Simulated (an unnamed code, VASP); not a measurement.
# GaP: VASP beside the unnamed code

Wanted: the spread between two codes on one cell, functional and k mesh. The cell is taken from a series of runs on this material, whose earlier steps may have relaxed, scaled, displaced or heated it; both programs get it as it stands.

Program: the unnamed code. Level of theory: plane waves, with VASP 6.6.1 beside it; LDA. Results are calculated unless marked as measured.

### Step 1. The structure

It takes space group R-3m (No. 166, trigonal). Conventional cell: a = 3.795 Å, b = 3.795 Å, c = 18.893 Å, α = 90.00°, β = 90.00°, γ = 120.00°. Ga has 3 P at 2.35 Å and 1 Ga at 2.42 Å nearest. Nearest to P lie 1 P at 2.19 Å and 3 Ga at 2.35 Å. Farther neighbours are not listed.

### Step 2. VASP: relaxation of cell and atoms, LDA

The relaxed volume is the usual yardstick between codes: in a stiff, nearly cubic crystal its relative difference is about their pressure difference at one cell divided by the bulk modulus.

Lines of VASP's logs that name or quote its potential files are left out.

File INCAR:

```
SYSTEM = GaP
PREC = Accurate
ENCUT = 500
EDIFF = 1E-07
NELM = 120
ISMEAR = 0
SIGMA = 0.01
LREAL = .FALSE.
ALGO = Normal
GGA = CA
NBANDS = 24
LORBIT = 11
LWAVE = .FALSE.
LCHARG = .FALSE.
ISIF = 3
IBRION = 2
NSW = 80
EDIFFG = -0.005
LASPH = .TRUE.
GGA_COMPAT = .FALSE.
NELMIN = 4
EFERMI = MIDGAP
KPAR = 2
```

File POSCAR:

```
GaP
1.0
    1.8976970000      1.0956360000      6.2977170000
   -1.8976970000      1.0956360000      6.2977170000
    0.0000000000     -2.1912720000      6.2977160000
Ga P
2 2
Direct
    0.4359566827      0.4359566827      0.4359566827
    0.5640433173      0.5640433173      0.5640433173
    0.0580516748      0.0580516748      0.0580516748
    0.9419482723      0.9419482723      0.9419482723
```

File KPOINTS:

```
Automatic mesh
0
Gamma
9 9 9
0 0 0
```

Potentials, in the order of the species: Ga_d and P (LDA family, release 64).

Run with:

```sh
$ mpirun -np 2 vasp_std
```

Numbers of over 12 decimals in the logs are rounded to 6 here.

The log of the run:

```text
[banner, memory and clock lines left out]
running    2 mpi-ranks, on    1 nodes
 distrk:  each k-point on    1 cores,    2 groups
 distr:  one band on    1 cores,    1 groups

 POSCAR found type information on POSCAR GaP
 POSCAR found :  2 types and       4 ions
 LDA part: xc-table for (Slater(with rela. corr.)+CA(PZ))
 , standard interpolation
 POSCAR, INCAR and KPOINTS ok, starting setup
 FFT: planning ... GRIDC
 FFT: planning ... GRID_SOFT
 FFT: planning ... GRID
 WAVECAR not read
 entering main loop
       N       E                     dE             d eps       ncg     rms          rms(c)
DAV:   1     0.224254353649E+03    0.22425E+03   -0.17211E+04  4112   0.218E+03
DAV:   2     0.294451784595E+01   -0.22131E+03   -0.21497E+03  4544   0.456E+02
DAV:   3    -0.202128869772E+02   -0.23157E+02   -0.22983E+02  5024   0.118E+02
DAV:   4    -0.208592337716E+02   -0.64635E+00   -0.64578E+00  5176   0.217E+01
DAV:   5    -0.208746334907E+02   -0.15400E-01   -0.15397E-01  5440   0.293E+00    0.691E+00
DAV:   6    -0.205147949522E+02    0.35984E+00   -0.44479E-01  5752   0.101E+01    0.411E+00
DAV:   7    -0.204095374325E+02    0.10526E+00   -0.32978E-01  4744   0.340E+00    0.877E-01
DAV:   8    -0.204073158646E+02    0.22216E-02   -0.35839E-02  5224   0.220E+00    0.287E-01
DAV:   9    -0.204070077772E+02    0.30809E-03   -0.35711E-03  5512   0.603E-01    0.972E-02
DAV:  10    -0.204069949570E+02    0.12820E-04   -0.41904E-04  5576   0.152E-01    0.326E-02
DAV:  11    -0.204070064358E+02   -0.11479E-04   -0.27277E-05  5216   0.500E-02    0.164E-02
DAV:  12    -0.204070074379E+02   -0.10021E-05   -0.30068E-06  5632   0.150E-02    0.762E-03
DAV:  13    -0.204070074385E+02   -0.62573E-09   -0.31115E-07  4280   0.499E-03
   1 F= -.20407007E+02 E0= -.20407007E+02  d E =-.204070E+02
[...]
2 F= -.20406986E+02 E0= -.20406986E+02  d E =0.215647E-04
[...]
3 F= -.20406993E+02 E0= -.20406993E+02  d E =0.140793E-04
 curvature:  -0.38 expect dE=-0.115E-04 dE for cont linesearch -0.177E-07
 trial: gam= 0.15944 g(F)=  0.921E-05 g(S)=  0.208E-04 ort =-0.309E-05 (trialstep = 0.954E+00)
 search vector abs. value=  0.343E-04
 bond charge predicted
       N       E                     dE             d eps       ncg     rms          rms(c)
DAV:   1    -0.204071506766E+02   -0.15730E-03   -0.29041E-03  4720   0.374E-01    0.437E-02
DAV:   2    -0.204071166359E+02    0.34041E-04   -0.14520E-04  5328   0.144E-01    0.249E-02
DAV:   3    -0.204070989833E+02    0.17653E-04   -0.38463E-05  5808   0.557E-02    0.638E-03
DAV:   4    -0.204070988055E+02    0.17778E-06   -0.72454E-06  5072   0.222E-02    0.240E-03
DAV:   5    -0.204070987323E+02    0.73198E-07   -0.54924E-07  4912   0.639E-03
   4 F= -.20407099E+02 E0= -.20407099E+02  d E =-.105373E-03
 trial-energy change:   -0.000105  1 .order   -0.000013   -0.000028    0.000002
 step:   0.9514(harm=  0.9035)  dis= 0.00045  next Energy=   -20.407099 (dE=-0.105E-03)
 reached required accuracy - stopping structural energy minimisation
```

From OUTCAR (step 2):

```text
ion  position               nearest neighbor table
   1  0.436  0.436  0.436-   3 2.35   3 2.35   3 2.35   2 2.42
   2  0.564  0.564  0.564-   4 2.35   4 2.35   4 2.35   1 2.42
   3  0.058  0.058  0.058-   4 2.19   1 2.35   1 2.35   1 2.35
   4  0.942  0.942  0.942-   3 2.19   2 2.35   2 2.35   2 2.35

  LATTYP: Found a trigonal (rhomboedric) cell.
 ALAT       =     6.6680515565
 COS(alpha) =     0.8380108330

 Subroutine GETGRP returns: Found 12 space group operations
 (whereof 12 operations were pure point group operations)

The static configuration has the point symmetry D_3d.

 Found     85 irreducible k-points:

   k-points           NKPTS =     85   k-points in BZ     NKDIM =     85   number of bands    NBANDS=     24

   dimension x,y,z NGX =    50 NGY =   50 NGZ =   50
   dimension x,y,z NGXF=   100 NGYF=  100 NGZF=  100

   ENCUT  =  500.0 eV  36.75 Ry    6.06 a.u.  12.16 12.16 12.16*2*pi/ulx,y,z

   NELECT =      36.0000    total number of electrons

 k-points in reciprocal lattice and weights: Automatic mesh
   0.00000000  0.00000000  0.00000000       0.001
   0.11111111  0.00000000  0.00000000       0.008
   0.22222222  0.00000000  0.00000000       0.008
   0.33333333  0.00000000  0.00000000       0.008
   0.44444444  0.00000000  0.00000000       0.008
   0.11111111  0.11111111  0.00000000       0.008
   0.22222222  0.11111111  0.00000000       0.016
   0.33333333  0.11111111  0.00000000       0.016
   0.44444444  0.11111111  0.00000000       0.016
[...]
0.44444444  0.44444444  0.44444444       0.003
  -0.44444444  0.44444444  0.44444444       0.008

 average (electrostatic) potential at core
       1 -66.0687       2 -66.0688       3 -84.6941       4 -84.6941

 E-fermi :   5.5034

 k-point     1 :       0.0000    0.0000    0.0000
  band No.  band energies     occupation
    ...
     14       3.2846      2.00000
     15       3.2846      2.00000
     16       4.8794      2.00000
     17       5.1292      2.00000
     18       5.1292      2.00000
     19       6.2785      0.00000
     20       6.9856      0.00000
     21       7.8478      0.00000
     22       8.7435      0.00000
     23       8.7435      0.00000
    ...

 k-point     2 :       0.1111    0.0000    0.0000
  band No.  band energies     occupation
    ...
     14       2.3941      2.00000
     15       3.1089      2.00000
     16       3.9451      2.00000
     17       4.6416      2.00000
     18       4.7788      2.00000
     19       7.0703      0.00000
     20       7.3942      0.00000
     21       8.0695      0.00000
     22       9.0404      0.00000
     23       9.2086      0.00000
    ...

 k-point     3 :       0.2222    0.0000    0.0000
  band No.  band energies     occupation
    ...
     14       1.0232      2.00000
     15       2.1640      2.00000
     16       2.7296      2.00000
     17       3.9875      2.00000
     18       4.1180      2.00000
     19       7.3383      0.00000
     20       7.6606      0.00000
     21       8.0517      0.00000
     22      10.0286      0.00000
     23      10.1198      0.00000
    ...

  Total       -0.0072959     -0.0072959     -0.0080464      0.0000000     -0.0000000      0.0000000
  in kB       -0.1486084     -0.1486084     -0.1638971      0.0000000     -0.0000000      0.0000000
  external PRESSURE =      -0.1537046 kB  Pullay stress =       0.0000000 kB

  energy-cutoff  :      500.00
  volume of cell :       78.66
      direct lattice vectors                 reciprocal lattice vectors
     1.898301784  1.095985173  6.301184678     0.263393315  0.152070168  0.052900108
    -1.898301784  1.095985173  6.301184678    -0.263393315  0.152070168  0.052900108
    -0.000000000 -2.191970344  6.301183678     0.000000000 -0.304140384  0.052900108

 POSITION                                       TOTAL-FORCE (eV/Angst)
 -----------------------------------------------------------------------------------
     -0.00000      0.00000      8.24057        -0.000000      0.000000      0.001781
     -0.00000      0.00000     10.66299         0.000000     -0.000000     -0.001781
     -0.00000      0.00000      1.09552         0.000000     -0.000000     -0.001497
     -0.00000      0.00000     17.80803        -0.000000      0.000000      0.001497
 -----------------------------------------------------------------------------------
    total drift:                                0.000000     -0.000000      0.000207

  FREE ENERGIE OF THE ION-ELECTRON SYSTEM (eV)
  ---------------------------------------------------
  free  energy   TOTEN  =       -20.4070987323 eV

  energy  without entropy=      -20.4070987323  energy(sigma->0) =      -20.40709873

 reached required accuracy - stopping structural energy minimisation

 total charge
# of ion       s       p       d       tot
------------------------------------------
    1        0.903   0.893   9.991  11.788
    2        0.903   0.893   9.991  11.788
    3        1.028   1.502   0.000   2.530
    4        1.028   1.502   0.000   2.530
--------------------------------------------------
tot          3.861   4.791  19.983  28.635

[... 3 further parts left out ...]
```

The run keeps the 12 symmetry operations of its start, so it cannot find a distortion of lower symmetry.

### Step 3. The unnamed code: relaxation of cell and atoms, LDA

The unnamed code runs on its default PAW (the set named soft_2) files.

The same cell, functional (in two slightly different forms) and mesh now go to the unnamed code, which takes its cutoff from its data sets.

File input.yaml:

```yaml
crystal:
  lattice:
    - [1.8976971124, 1.0956357755, 6.2977165422]
    - [-1.8976971124, 1.0956357755, 6.2977165422]
    - [0.0, -2.1912720406, 6.297716457]
  atoms:
    - { symbol: Ga, position: [0.4359566878, 0.4359566878, 0.4359566878] }
    - { symbol: Ga, position: [0.5640433122, 0.5640433122, 0.5640433122] }
    - { symbol: P, position: [0.0580516794, 0.0580516794, 0.0580516794] }
    - { symbol: P, position: [0.9419483206, 0.9419483206, 0.9419483206] }
kpoints:
  mp_grid: { grid: [9, 9, 9] }
hamiltonian:
  xc: lda
scf:
  occupations: { method: fixed }
output:
  forces: true
  stress: true
  eigenvalues: true
relax:
  adjacent_minimum: "off"
  f_tol: 0.001
  max_steps: 60
  cell: { stress_tol: 0.01 }
```

Run with:

```sh
$ dft run input.yaml --threads 2 --pin off --max-ram 5120MiB --backend cpu --events-out ev --progress --plain --runs-dir out
```

The log of the run:

```text
basis.fft_grid_basis auto: the FFT boxes are laid along the combinations [[1, 0, -1], [0, 1, -1], [0, 0, 1]] of the cell's own vectors, 3.795, 3.795 and 6.668 Å long. The dense box has 27×27×45 points. Along the cell's own vectors, as sized, it would have 45×45×45, 2.78 times as many. Of the 12 symmetry operations that the crystal satisfies within crystal.symmetry.tolerance (time reversal apart; of a slab, those that [...]
Engine: dft, x86_64-unknown-linux-gnu
Pseudopotentials: kind: paw
Pseudopotential: Ga, paw, valence charge 13, recommended cutoff 420 eV (normal), Ga.paw
Pseudopotential: P, paw, valence charge 5, recommended cutoff 420 eV (normal), P.paw
Functional definition: SPW92
  exchange = slater_x
  correlation = pw_c
Crystal: 4 atoms, lattice volume = 78.565 Å³
Basis set: ecut = 420 eV, 1533 PW (Γ), FFT grids on a1−a3, a2−a3, a3
Bands: 22, of which v1, the nominal top of the filled ones, is band 18 counted from 1 (17 counted from 0)
Symmetry: 12 space group operations
Space group: R-3m (ITA 166), of the structure as read, at distance tolerance 4.3e-5 Å
k-points: 85 of 729
Non-local potential: Ga, projectors of the file, l = 0: 2, l = 1: 2, l = 2: 3, l = 3: 1
Non-local potential: P, projectors of the file, l = 0: 2, l = 1: 2, l = 2: 2
PAW form: soft (Blöchl's): semilocal exchange-correlation on the pseudo side does not see the compensation charge
PAW frozen core: Ga, regenerated for the run's functional, and the local potential with it (the file was generated under x = pbe(κ = 0.804, μ = 0.219515), c = pbe(β = 0.066725))
PAW frozen core: P, regenerated for the run's functional, and the local potential with it (the file was generated under x = pbe(κ = 0.804, μ = 0.219515), c = pbe(β = 0.066725))
PAW one-centre angular grid: Ga, 590 points (default); XC on 64 Gauss nodes
PAW one-centre angular grid: P, 110 points (default); XC on 64 Gauss nodes
Initial density: superposition of atomic densities (neutral atoms: chi_scale 0, normalization atom), corrected by the library's trained network
Initial wavefunctions: pseudopotential atomic-orbital guess
Functional: x = slater, c = lda
SCF iter   1: F=—  HF=-8867.051640 eV  |F-HF|=—  |Δ(HF+E_count)|=         —  Δρ=6.70e-3  dr2=6.51e-2  ethr=1.77e-3  ⟨swp⟩=5.1  Hψ=7726  notcnv=0  defer=155
preconditioner: auto → Resta (q_TF=auto, 2.396 Å⁻¹)  ε∞=4.3  [insulator: Δε(μ)=0.687 eV  Ē_g=13.856 eV  n_scr=22 (ndim 8)  ℏωp=25.1 eV  f_vac=0.007  ε∞_Penn≈4.3]
SCF iter   2: F=—  HF=-8867.036131 eV  |F-HF|=—  |Δ(HF+E_count)|=   1.55e-2  Δρ=3.04e-3  dr2=7.40e-3  ethr=1.81e-4  ⟨swp⟩=2.7  Hψ=3108  notcnv=0  defer=170
SCF iter   3: F=—  HF=-8867.034194 eV  |F-HF|=—  |Δ(HF+E_count)|=   1.94e-3  Δρ=8.23e-4  dr2=4.57e-4  ethr=2.06e-5  ⟨swp⟩=3.1  Hψ=2805  notcnv=0  defer=170
SCF iter   4: F=—  HF=-8867.034184 eV  |F-HF|=—  |Δ(HF+E_count)|=   9.23e-6  Δρ=3.34e-4  dr2=5.96e-5  ethr=1.27e-6  ⟨swp⟩=2.0  Hψ=3587  notcnv=0  defer=169
SCF iter   5: F=—  HF=-8867.034133 eV  |F-HF|=—  |Δ(HF+E_count)|=   5.15e-5  Δρ=8.14e-5  dr2=6.12e-6  ethr=1.65e-7  ⟨swp⟩=2.0  Hψ=3411  notcnv=0  defer=161
SCF iter   6: F=—  HF=-8867.034134 eV  |F-HF|=—  |Δ(HF+E_count)|=   1.29e-6  Δρ=1.88e-5  dr2=3.45e-7  ethr=1.70e-8  ⟨swp⟩=3.0  Hψ=3539  notcnv=0  defer=160
SCF iter   7: F=-8867.034134 eV  HF=-8867.034134 eV  |F-HF|=2.33e-10  |Δ(HF+E_count)|=   5.11e-8  Δρ=3.53e-6  dr2=9.01e-9  ethr=2.78e-10  ⟨swp⟩=10.6  Hψ=11119  notcnv=0
SCF 1 converged in 7 iterations: F = -8867.034134 eV  dr2 = 9.01e-9
  greatest PAW one-centre occupation: 0.994 electrons in one spin orbital (limit 2), on the Ga atom at site 1 (counted from 0), in its partial waves of l = 2
relax step   1: F+E_penalty+E_count = -8867.03413435 eV  Δ(F+E_penalty+E_count) = +0.000e0 eV  max|allowed force component| = 3.379e-4 eV/Å  Δτ_max = 0.0000 Å  P = -0.003 GPa  Ω = 78.565 Å³  (7 SCF iters, dr2 threshold 1.00e-7 eV, accepted)
Initial density: handed on by an earlier stage of this run
Initial wavefunctions: pseudopotential atomic-orbital guess (no wavefunctions were taken with the density)
iter 1 solved again at ethr=5.27e-7 eV; its pass at ethr=3.10e-3 eV (dr2=1.90e-4 eV) is discarded
SCF iter   1: F=—  HF=-8867.034135 eV  |F-HF|=—  |Δ(HF+E_count)|=         —  Δρ=3.46e-6  dr2=9.29e-9  ethr=5.27e-7  ⟨swp⟩=4.0  Hψ=13161  notcnv=0  defer=170
eigensolver tolerance schedule: the retry pair's looser diagonalisation over-reported the residual by 20399.77 of it (diagonalisation noise at an unbounded share of the residual, at the tolerance the schedule requests for it); recorded, not acted on — ethr = c·dr2/N_el stays at c = 1.0e-1
preconditioner: auto → Resta (q_TF=auto, 2.396 Å⁻¹)  ε∞=4.3  [insulator: Δε(μ)=0.743 eV  Ē_g=13.795 eV  n_scr=22 (ndim 8)  ℏωp=25.1 eV  f_vac=0.002  ε∞_Penn≈4.3]
SCF iter   2: F=—  HF=-8867.034134 eV  |F-HF|=—  |Δ(HF+E_count)|=   4.69e-7  Δρ=3.12e-6  dr2=5.25e-9  ethr=2.58e-11  ⟨swp⟩=4.3  Hψ=5041  notcnv=0  defer=168
SCF iter   3: F=—  HF=-8867.034134 eV  |F-HF|=—  |Δ(HF+E_count)|=  9.24e-10  Δρ=8.89e-7  dr2=8.13e-10  ethr=1.46e-11  ⟨swp⟩=2.0  Hψ=3386  notcnv=0  defer=168
SCF iter   4: F=—  HF=-8867.034134 eV  |F-HF|=—  |Δ(HF+E_count)|=  9.09e-11  Δρ=3.20e-7  dr2=8.47e-11  ethr=2.26e-12  ⟨swp⟩=2.0  Hψ=3389  notcnv=0  defer=168
SCF iter   5: F=—  HF=-8867.034134 eV  |F-HF|=—  |Δ(HF+E_count)|=  3.64e-12  Δρ=1.77e-7  dr2=2.65e-11  ethr=1.00e-12  ⟨swp⟩=1.0  Hψ=1874  notcnv=0  defer=168
SCF iter   6: F=-8867.034134 eV  HF=-8867.034134 eV  |F-HF|=0.00e0  |Δ(HF+E_count)|=  3.64e-12  Δρ=1.97e-8  dr2=4.13e-13  ethr=1.00e-12  ⟨swp⟩=12.6  Hψ=15063  notcnv=0
SCF 2 converged in 6 iterations: F = -8867.034134 eV  dr2 = 4.13e-13
relax step   2: F+E_penalty+E_count = -8867.03413435 eV  Δ(F+E_penalty+E_count) = -2.732e-9 eV  max|allowed force component| = 3.181e-4 eV/Å  Δτ_max = 0.0000 Å  P = -0.003 GPa  Ω = 78.565 Å³  stress off target by 4.66e-3 GPa  SCF on the basis re-selected at this cell (its energy is not comparable with the rows above)  (6 SCF iters)
basis re-selected at this cell: Δ(F+E_penalty+E_count) = -2.732e-9 eV, ΔP = -0.000 GPa vs the last step (what re-selecting the basis moved, of the pressure what is left beyond the Pulay correction that the steps carried, after the strain that the cell walked since its last selection, with what the two solves' SCF thresholds leave and, on support functions, any second-order correction that the steps lacked; it is no m [...]
SCF converged after 6 iterations
Free energy (F): -8867.034134 eV
Harris-Foulkes:  -8867.034134 eV  (|F-HF|=0.00e0)
Internal energy: -8867.034134 eV  (E = F + TS)
E sigma→0 (E₀):  -8867.034134 eV
Fermi energy:    7.547683 eV
--- Per-component energies (eV) ---
  E_band       = -114.248895
  E_kinetic    = 375.975244
  E_local      = -4449.710187  (includes V_loc(G=0)·N_el)
  E_nonlocal   = 921.859890
  E_hartree    = 2059.457726
  E_xc         = -261.770513
  E_vxc        = -241.202409  (∫ρ·V_xc dr)
  E_paw        = -4903.292628  (= ΣΔE_a)
  E_vpaw       = -840.086660  (= ΣTr[D̂ρ^β])
  E_aug_tail   = -0.000247  (compensation charges beyond the density's cutoff)
  E_ewald      = -2613.245082
  E_core_change = 3.691663  (= ΣΔE_core)
  E_smearing   = -0.000000  (= −TS)
  E_closure    = -0.000000  (closes the sum)
  Σ components = -8867.034134   (vs F -8867.034134, Δ=0.00e0)
--- Forces (eV/Å), atoms counted from 1 ---
  atom   1  Ga    -0.00000000     0.00000000    -0.00012668
  atom   2  Ga     0.00000000    -0.00000000     0.00012668
  atom   3  P     -0.00000000    -0.00000000     0.00031806
  atom   4  P     -0.00000000     0.00000000    -0.00031806
  max |Σ_I F_I| component: 9.11e-18 eV/Å
--- Stress (GPa, compression-positive) ---
       -0.004655       0.000000       0.000000
        0.000000      -0.004655      -0.000000
        0.000000      -0.000000       0.001386
  P = ⅓ Tr σ = -0.0026 GPa (-0.026 kbar)
--- Band table (eV; the first three rows and the last of 85) ---
  k-point 0: bands = [... 14 lower, 5.7096, 7.3037, 7.5477, 7.5477, 8.6944, 9.3835, 10.2605, 11.1552]
  k-point 1: bands = [... 14 lower, 5.5337, 6.3596, 7.0633, 7.1963, 9.4875, 9.7962, 10.4841, 11.4535]
  k-point 2: bands = [... 14 lower, 4.5760, 5.1539, 6.4052, 6.5338, 9.7562, 10.0695, 10.4627, 12.4424]
  k-point 84: bands = [... 14 lower, 4.9241, 5.5792, 6.4689, 7.0734, 9.5132, 10.3803, 11.3431, 11.6224]
--- Relaxed structure (1 steps of the walk, 1 accepted, 1 SCFs on fresh bases) ---
  F+E_penalty+E_count = -8867.03413435 eV   max|allowed force component| = 3.181e-4 eV/Å   (the final SCF, on the basis selected at the relaxed cell)
  cell:  # Å, volume = 78.5647 Å³
    - [1.897697, 1.095636, 6.297717]
    - [-1.897697, 1.095636, 6.297717]
    - [0.0, -2.191272, 6.297716]
  atoms:
    - { symbol: Ga, position: [0.4359566878, 0.4359566878, 0.4359566878] }
    - { symbol: Ga, position: [0.5640433122, 0.5640433122, 0.5640433122] }
    - { symbol: P, position: [0.0580516794, 0.0580516794, 0.0580516794] }
    - { symbol: P, position: [0.941948, 0.941948, 0.941948] }
```

Wall time 4.6 s (2 threads of Intel Xeon 6975P-C (Granite Rapids), shared host); peak memory 0.45 GiB.

### Step 4. Comparison

Known differences besides the potentials themselves: the two LDA forms differ slightly; fixed occupations in the unnamed code, narrow Gaussian smearing in VASP; the cutoff is 420 eV in the unnamed code and 500 eV in VASP; VASP's log shows a relativistic correction to its local exchange, the unnamed code's none; the unnamed code adds a Pulay correction to the stress that steers its cell, VASP none. Total energies have different zeros and are not compared.

Both answers:

```
                                         quantity  unnamed  VASP  difference
                                      volume (Å³)   78.56  78.66     -0.12 %
edge a after relaxation, in the typed setting (Å)   6.668  6.672     -0.05 %
```

### Step 5. Outcome

```json
{
  "difference in volume (relaxation of cell and atoms, LDA)": "-0.12 %"
}
```

What this shows: The difference in volume is -0.12 % (relaxation of cell and atoms, LDA), within the 1.2 % picked in this series as the mark of a large difference, as far as the stopping tolerances let one tell. How closely two codes agree says nothing of how well the functional describes the real material.

[Lines on the potential files, build, host, timing and source positions are cut from VASP's logs without a mark.]

[Logs are printed without paths, hosts, clocks, repeated set-up lines and the standing remarks that a program may print on its own settings, such as how far it seeks lower states.]

[Hosts, paths, dates, database ids (printed as entryN), source tags and the programs' standing remarks are cut or masked in the printed files.]

[VASP runs that did not converge can be left out without a line of their own.]
